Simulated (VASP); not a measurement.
# B17N15 (a cell with a defect) in VASP: electric field gradients with HSE06

Aim: the electric field gradients of B17N15 (a cell with a defect) with HSE06.

All numbers are computed with VASP 6.6.1; they aren't measurements. Logs are shortened: lines on timing, memory, paths and dates and some standing lists are left out, and cuts for length are marked.

## 1. The cell of the first run

The cell holds a defect, 32 atoms: a = 6.277 Å, b = 6.277 Å, c = 6.277 Å, α = 109.47°, β = 109.47°, γ = 109.47°.

## 2. Electric field gradients, HSE06, collinear spin

File POSCAR:

```
B17N15
1.0
   -3.6241103844      3.6241103844     -3.6241103844
    3.6241103844      3.6241103844      3.6241103844
    3.6241103844     -3.6241103844     -3.6241103844
B N
17 15
Direct
   -0.0001409464     -0.0007352080      0.0004908355
   -0.0017927766      0.2458382576      0.7489169370
   -0.0020263744      0.4997105245      0.4987496256
    0.0026629026      0.7505773785      0.2519615001
    0.2494633815     -0.0026484416      0.7455361504
    0.2376621018      0.2555160499      0.4986959721
    0.2477813529      0.4959390297      0.2486080462
    0.2513983797      0.7477893820      0.0005160926
    0.5076929547     -0.0143805423      0.4988402832
    0.4985621192      0.2465290239      0.2296626202
    0.4981406610      0.4975411148     -0.0029894824
    0.4979336289      0.7460593635      0.7489121489
    0.7480182208     -0.0043003416      0.2486110072
    0.7496271843      0.2460389410     -0.0029766208
    0.7677229561      0.5155250423      0.7678424338
    0.7518291704      0.7458688818      0.4987656276
    0.4881848921      0.2360795438      0.4987379351
   -0.0058143353     -0.0044883818      0.2458443368
   -0.0013682548      0.2465254587     -0.0012541959
    0.0010059693      0.4981042408      0.7498203552
   -0.0004464802      0.7474422911      0.4987453915
    0.2471913171     -0.0049061438     -0.0045757804
    0.2471131288      0.2483917079      0.7515910072
    0.2433528272      0.5019188737      0.4987346099
    0.2476479129      0.7421541924      0.2458996538
    0.5005088998     -0.0050153092      0.7516379154
    0.4991541291      0.4978226844      0.2476923766
    0.4986315364      0.7465247473     -0.0012478390
    0.7540387051     -0.0087425484      0.4987666910
    0.7498935246      0.2470513889      0.2477345136
    0.7505169740      0.4983995373      0.0020713961
    0.7501814020      0.7488048218      0.7497724301
```

File INCAR.step1:

```
SYSTEM = B17N15
ALGO     = Normal         ! electronic algorithm
EDIFF    = 1E-5           ! SCF threshold, eV
ENCUT    = 520            ! plane-wave cutoff, eV
GGA      = PE             ! functional
GGA_COMPAT= .FALSE.      
ISIF     = 2              ! what is computed and relaxed
ISMEAR   = -1             ! smearing method
ISPIN    = 2              ! spin polarisation
LASPH    = .TRUE.         ! aspherical terms in the spheres
LCHARG   = .FALSE.        ! write CHGCAR
LORBIT   = 11             ! projections on sites
LREAL    = .FALSE.        ! projectors in reciprocal space
LWAVE    = .TRUE.         ! write WAVECAR
MAGMOM   = 0.01 0 0 0.01 0.01 0.03 0 0.01 0.03 0.12 0.01 0 0 0.01 0.12 0 0.36 0.04 0.02 0.03 0.01 0.04 0.04 0 0.04 0.04 0.03 0.02 0 0.03 0.04 0.03 ! initial moments
NBANDS   = 89             ! bands
NELM     = 200            ! most SCF steps
NUPDOWN  = 2.0            ! fixed moment
PREC     = Accurate       ! precision mode
SIGMA    = 0.01           ! smearing width, eV
```

File INCAR.step2:

```
SYSTEM = B17N15
ALGO     = Normal         ! electronic algorithm
EDIFF    = 1E-8           ! SCF threshold, eV
ENCUT    = 520            ! plane-wave cutoff, eV
GGA      = PE             ! functional
GGA_COMPAT= .FALSE.      
HFSCREEN = 0.2079         ! screening, 1/A
ISIF     = 2              ! what is computed and relaxed
ISMEAR   = -1             ! smearing method
ISPIN    = 2              ! spin polarisation
ISTART   = 1            
LASPH    = .TRUE.         ! aspherical terms in the spheres
LCHARG   = .FALSE.        ! write CHGCAR
LEFG     = .TRUE.       
LHFCALC  = .TRUE.         ! exact exchange
LORBIT   = 11             ! projections on sites
LREAL    = .FALSE.        ! projectors in reciprocal space
LWAVE    = .FALSE.        ! write WAVECAR
MAGMOM   = 0.01 0 0 0.01 0.01 0.03 0 0.01 0.03 0.12 0.01 0 0 0.01 0.12 0 0.36 0.04 0.02 0.03 0.01 0.04 0.04 0 0.04 0.04 0.03 0.02 0 0.03 0.04 0.03 ! initial moments
NBANDS   = 89             ! bands
NELM     = 200            ! most SCF steps
NUPDOWN  = 2.0            ! fixed moment
PREC     = Accurate       ! precision mode
PRECFOCK = Fast         
SIGMA    = 0.01           ! smearing width, eV
```

File KPOINTS:

```
Automatic mesh
0
Gamma
  1 1 1
  0.25 0.25 0.25
```

Potentials or basis: VASP PAW PBE potentials, release 64 (B, N).

Command:

```bash
cat potpaw_PBE.64/B/POTCAR potpaw_PBE.64/N/POTCAR > POTCAR
cp INCAR.step1 INCAR
mpirun -np 1 vasp_std > vasp.out
cp INCAR.step2 INCAR
mpirun -np 1 vasp_std > vasp.out
```

OUTCAR:

```text
SYSTEM = B17N15
   EDIFF = 1E-8
   ENCUT = 520
   GGA = PE
   HFSCREEN = 0.2079
   ISIF = 2
   ISMEAR = -1
   ISPIN = 2
   ISTART = 1
   LASPH = .TRUE.
   LHFCALC = .TRUE.
   LORBIT = 11
   LREAL = .FALSE.
   NELM = 200
   NUPDOWN = 2.0
   PREC = Accurate
   PRECFOCK = Fast

 ion  position               nearest neighbor table
   1  1.000  0.999  0.000-  19 1.56  18 1.56  32 1.57  22 1.57
   2  0.998  0.246  0.749-  23 1.55  19 1.57  29 1.57  20 1.58
   3  0.998  0.500  0.499-  24 1.54  21 1.55  30 1.57  20 1.57
   4  0.003  0.751  0.252-  21 1.56  18 1.57  25 1.57  31 1.58
   5  0.249  0.997  0.746-  21 1.56  26 1.57  23 1.57  22 1.58
   6  0.238  0.256  0.499-  24 1.54  18 1.58  23 1.58  17 1.62
[... 24 lines left out ...]
  31  0.751  0.498  0.002-  15 1.55  14 1.57  11 1.57   4 1.58
  32  0.750  0.749  0.750-  15 1.54   1 1.57  16 1.57  12 1.58

  LATTYP: Found a body centered cubic cell.
 ALAT       =     7.2482207688

  Lattice vectors:

 A1 = (  -3.6241103844,   3.6241103844,  -3.6241103844)
 A2 = (   3.6241103844,   3.6241103844,   3.6241103844)
 A3 = (   3.6241103844,  -3.6241103844,  -3.6241103844)

Analysis of symmetry for initial positions (statically):
=====================================================================
 Subroutine PRICEL returns:
 Original cell was already a primitive cell.

 Routine SETGRP: Setting up the symmetry group for a
 body centered cubic supercell.

 Subroutine GETGRP returns: Found  1 space group operations
 (whereof  1 operations were pure point group operations)
 out of a pool of 48 trial point group operations.

The static configuration has the point symmetry C_1 .

Analysis of symmetry for dynamics (positions and initial velocities):
=====================================================================
 Subroutine PRICEL returns:
 Original cell was already a primitive cell.

 Routine SETGRP: Setting up the symmetry group for a
 body centered cubic supercell.

 Subroutine GETGRP returns: Found  1 space group operations
 (whereof  1 operations were pure point group operations)
 out of a pool of 48 trial point group operations.

The dynamic configuration has the point symmetry C_1 .

Analysis of structural, dynamic, and magnetic symmetry:
=====================================================================
 Subroutine PRICEL returns:
 Original cell was already a primitive cell.

 Routine SETGRP: Setting up the symmetry group for a
 body centered cubic supercell.

 Subroutine GETGRP returns: Found  1 space group operations
 (whereof  1 operations were pure point group operations)
 out of a pool of 48 trial point group operations.

The overall configuration has the point symmetry C_1 .

 Subroutine INISYM returns: Found  1 space group operations
 (whereof  1 operations are pure point group operations),
 and found     1 'primitive' translations

----------------------------------------------------------------------------------------

                                     Primitive cell

  volume of cell :     190.3988

  direct lattice vectors                    reciprocal lattice vectors
    -3.624110384  3.624110384 -3.624110384     0.000000000  0.137964893 -0.137964893
     3.624110384  3.624110384  3.624110384     0.137964893  0.137964893  0.000000000
     3.624110384 -3.624110384 -3.624110384     0.137964893  0.000000000 -0.137964893

  length of vectors
     6.277143318  6.277143318  6.277143318     0.195111822  0.195111822  0.195111822
[... 178 lines left out ...]
 Fermi energy:         7.3549017334

 spin component 1

 k-point     1 :       0.2500    0.2500    0.2500
  band No.  band energies     occupation
      1     -14.2388      1.00000
      2     -14.2204      1.00000
      3     -14.1733      1.00000
      4     -13.5532      1.00000
      5     -10.9028      1.00000
      6     -10.8797      1.00000
[... 67 lines left out ...]
     74      15.6982      0.00000
     75      15.7913      0.00000
 Fermi energy:         7.6225099935

 spin component 2

 k-point     1 :       0.2500    0.2500    0.2500
  band No.  band energies     occupation
      1     -14.1613      1.00000
      2     -14.1587      1.00000
      3     -14.1276      1.00000
      4     -13.4443      1.00000
      5     -10.8280      1.00000
      6     -10.8176      1.00000
[... 67 lines left out ...]
     74      15.8525      0.00000
     75      16.0444      0.00000
 [bands above 75 left out]

------------------------ aborting loop because EDIFF is reached ----------------------------------------

  FORCE on cell =-STRESS in cart. coord.  units (eV):
  Direction    XX          YY          ZZ          XY          YZ          ZX
  --------------------------------------------------------------------------------------
  -------------------------------------------------------------------------------------
  Total        2.0374064     -2.3619638      2.0964302     -0.0318336      0.0286270      3.5790827
  in kB       17.1444678    -19.8755692     17.6411437     -0.2678751      0.2408915     30.1174412
  external PRESSURE =       4.9700141 kB  Pullay stress =       0.0000000 kB

 VOLUME and BASIS-vectors are now :
 -----------------------------------------------------------------------------
  energy-cutoff  :      520.00
  volume of cell :      190.40
      direct lattice vectors                 reciprocal lattice vectors
    -3.624110384  3.624110384 -3.624110384     0.000000000  0.137964893 -0.137964893
     3.624110384  3.624110384  3.624110384     0.137964893  0.137964893  0.000000000
     3.624110384 -3.624110384 -3.624110384     0.137964893  0.000000000 -0.137964893

 POSITION                                       TOTAL-FORCE (eV/Angst)
 -----------------------------------------------------------------------------------
     -0.00037      7.24327     -0.00393         0.001560     -0.009334      0.028162
     -0.01251      1.79440     -5.44083        -0.014653     -0.010143     -0.052083
      0.00176      3.62025     -3.61328        -0.002361      0.025256     -0.003853
      3.62366      1.81669      1.79739        -0.009579     -0.035986      0.006512
      5.41233      1.81669      0.00852         0.007851     -0.036033     -0.007385
      1.87203     -0.02000     -1.74262         0.098574     -0.084368      0.101079
[... 24 lines left out ...]
     -0.90619      4.51870     -0.92121        -0.051162      0.037931      0.051478
      2.71227      2.71523     -2.72225        -0.045502     -0.026268     -0.026497
 -----------------------------------------------------------------------------------
    total drift:                                0.002040      0.001521      0.000201

  FREE ENERGIE OF THE ION-ELECTRON SYSTEM (eV)
  ---------------------------------------------------
  free  energy   TOTEN  =      -314.1719743521 eV

  energy  without entropy=     -314.1719743521  energy(sigma->0) =     -314.17197435

 Electric field gradients (V/A^2)
---------------------------------------------------------------------
 ion       V_xx      V_yy      V_zz      V_xy      V_xz      V_yz
---------------------------------------------------------------------
   1       0.338     0.188    -0.526     0.910    -0.167    -1.718
   2       0.098     0.533    -0.631     0.107    -0.129     1.097
   3       0.420    -0.837     0.416     0.808    -1.990     0.814
   4       0.303    -0.601     0.298     1.170    -1.903    -1.174
   5       0.302    -0.601     0.299    -1.170    -1.900     1.167
   6      -0.505     1.009    -0.505     7.296   -12.158     7.305
[... 24 lines left out ...]
  31      -0.459     0.955    -0.496     0.649    -4.431    -0.653
  32      -0.588    -0.417     1.005     2.718    -1.334    -2.445
---------------------------------------------------------------------

 Electric field gradients after diagonalization (V/A^2)
 (convention: |V_zz| > |V_xx| > |V_yy|)
----------------------------------------------------------------------
 ion       V_xx      V_yy      V_zz     asymmetry (V_yy - V_xx)/ V_zz
----------------------------------------------------------------------
   1       1.995     0.020    -2.015       0.980
   2       1.193     0.117    -1.310       0.822
   3       2.409     0.000    -2.409       1.000
   4      -1.603    -1.369     2.972       0.078
   5      -1.600    -1.367     2.966       0.079
   6      11.653     6.556   -18.209       0.280
[... 24 lines left out ...]
  31       4.214     0.695    -4.908       0.717
  32      -3.399    -0.992     4.391       0.548
----------------------------------------------------------------------

           NMR quadrupolar parameters

 Cq : quadrupolar parameter    Cq=e*Q*V_zz/h
 eta: asymmetry parameters     (V_yy - V_xx)/ V_zz
 Q  : nuclear electric quadrupole moment in mb (millibarn)
----------------------------------------------------------------------
 ion       Cq(MHz)       eta       Q (mb)
----------------------------------------------------------------------
   1      -0.005       0.980       1.000
   2      -0.003       0.822       1.000
   3      -0.006       1.000       1.000
   4       0.007       0.078       1.000
   5       0.007       0.079       1.000
   6      -0.044       0.280       1.000
[... 24 lines left out ...]
  31      -0.012       0.717       1.000
  32       0.011       0.548       1.000
----------------------------------------------------------------------

 total charge

# of ion       s       p       d       tot
------------------------------------------
    1        0.677   1.348   0.000   2.025
    2        0.676   1.349   0.000   2.025
    3        0.680   1.369   0.000   2.048
    4        0.674   1.337   0.000   2.011
    5        0.674   1.337   0.000   2.011
    6        0.698   1.418   0.000   2.116
[... 24 lines left out ...]
   31        1.217   2.762   0.000   3.980
   32        1.217   2.768   0.000   3.984
--------------------------------------------------
tot         29.966  64.785   0.000  94.752

 magnetization (x)

# of ion       s       p       d       tot
------------------------------------------
    1        0.001   0.009   0.000   0.010
    2        0.000   0.005   0.000   0.005
    3       -0.000   0.001   0.000   0.001
    4        0.001   0.010   0.000   0.011
    5        0.001   0.010   0.000   0.011
    6        0.005   0.044   0.000   0.049
[... 24 lines left out ...]
   31        0.003   0.042   0.000   0.045
   32        0.002   0.030   0.000   0.032
--------------------------------------------------
tot          0.109   1.470   0.000   1.579
```

It took 4.1 min on 1 thread of Intel Xeon 6975P-C (Granite Rapids), shared host; peak memory 0.52 GiB.

What came out:

```
Free energy                                           : -314.1720 eV
Pressure                                              : 0.5 GPa
Largest force                                         : 0.404 eV/Å
Net moment                                            : 2.00 μB per cell
Site moments                                          : B +0.01, +0.00, +0.05, +0.21, +0.56 (each value once); N +0.04, +0.02, +0.03, +0.01, +0.00 (each value once) μB
Largest electric field gradient by atom               : B -2.0, -1.3, +2.4, +3.0, -18.2, +4.3, -2.4, -38.0 (each value once); N +2.5, -2.2, +4.4, -7.6, -4.9, -10.4 (each value once) V/Å²
Valence electrons inside the program's atomic spheres : B 2.02, 2.05, 2.01, 2.12, 2.25 (each value once); N 3.98, 4.00, 4.01 (each value once)
```

Forces in eV/Å, atoms in the order of the input:
```
B    0.002 -0.009  0.028
B   -0.015 -0.010 -0.052
B   -0.002  0.025 -0.004
B   -0.010 -0.036  0.007
B    0.008 -0.036 -0.007
B    0.099 -0.084  0.101
B    0.011 -0.009  0.054
B   -0.028 -0.010 -0.004
B   -0.103 -0.084 -0.097
B   -0.249  0.204  0.244
B    0.026 -0.010  0.006
B    0.052 -0.009  0.013
B   -0.056 -0.013 -0.013
B   -0.007 -0.011 -0.030
B    0.248  0.207 -0.242
B    0.002  0.025  0.005
B    0.001 -0.187 -0.001
N    0.045  0.028 -0.021
N    0.002 -0.008 -0.001
N    0.026 -0.028  0.049
N    0.002  0.005  0.000
N    0.054  0.036 -0.052
N   -0.016  0.026  0.040
N    0.002 -0.011  0.000
N    0.020  0.027 -0.042
N   -0.042  0.027  0.017
N   -0.023 -0.028 -0.047
N    0.002 -0.007  0.000
N    0.000 -0.009 -0.002
N    0.047 -0.024  0.027
N   -0.051  0.038  0.051
N   -0.046 -0.026 -0.026
```

Electric field gradients, principal values (V/Å²):
```csv
atom,least,middle,greatest (by size)
1 B,0.020,1.995,-2.015
2 B,0.117,1.193,-1.310
3 B,0.000,-2.409,2.409
4 B,-1.369,-1.603,2.972
5 B,-1.367,-1.600,2.966
6 B,6.556,11.653,-18.209
7 B,0.115,1.203,-1.319
8 B,0.021,1.988,-2.009
9 B,6.547,11.646,-18.193
10 B,-1.744,-2.525,4.269
11 B,0.023,1.979,-2.002
12 B,0.117,1.194,-1.311
13 B,0.120,1.194,-1.314
14 B,0.009,1.991,-2.000
15 B,-1.745,-2.519,4.264
16 B,0.000,-2.407,2.407
17 B,16.720,21.316,-38.036
18 N,-1.037,-1.443,2.481
19 N,0.435,1.750,-2.185
20 N,-1.027,-3.365,4.392
21 N,3.521,4.089,-7.610
22 N,0.690,4.223,-4.913
23 N,-1.039,-1.433,2.472
24 N,4.499,5.928,-10.426
25 N,-1.032,-1.441,2.473
26 N,-1.025,-1.450,2.475
27 N,-1.025,-3.381,4.406
28 N,0.491,1.740,-2.231
29 N,4.492,5.936,-10.427
30 N,-1.004,-3.408,4.412
31 N,0.695,4.214,-4.908
32 N,-0.992,-3.399,4.391
```

Caveat: the k points lie up to 1.23 Å⁻¹ apart; without QUAD_EFG the Cq values of the log hold for a quadrupole moment of 1 mb, not for the nuclei; the PAW data sets were made with another functional, which shifts forces and pressure a little; the total moment is fixed, so each spin has its own Fermi level.
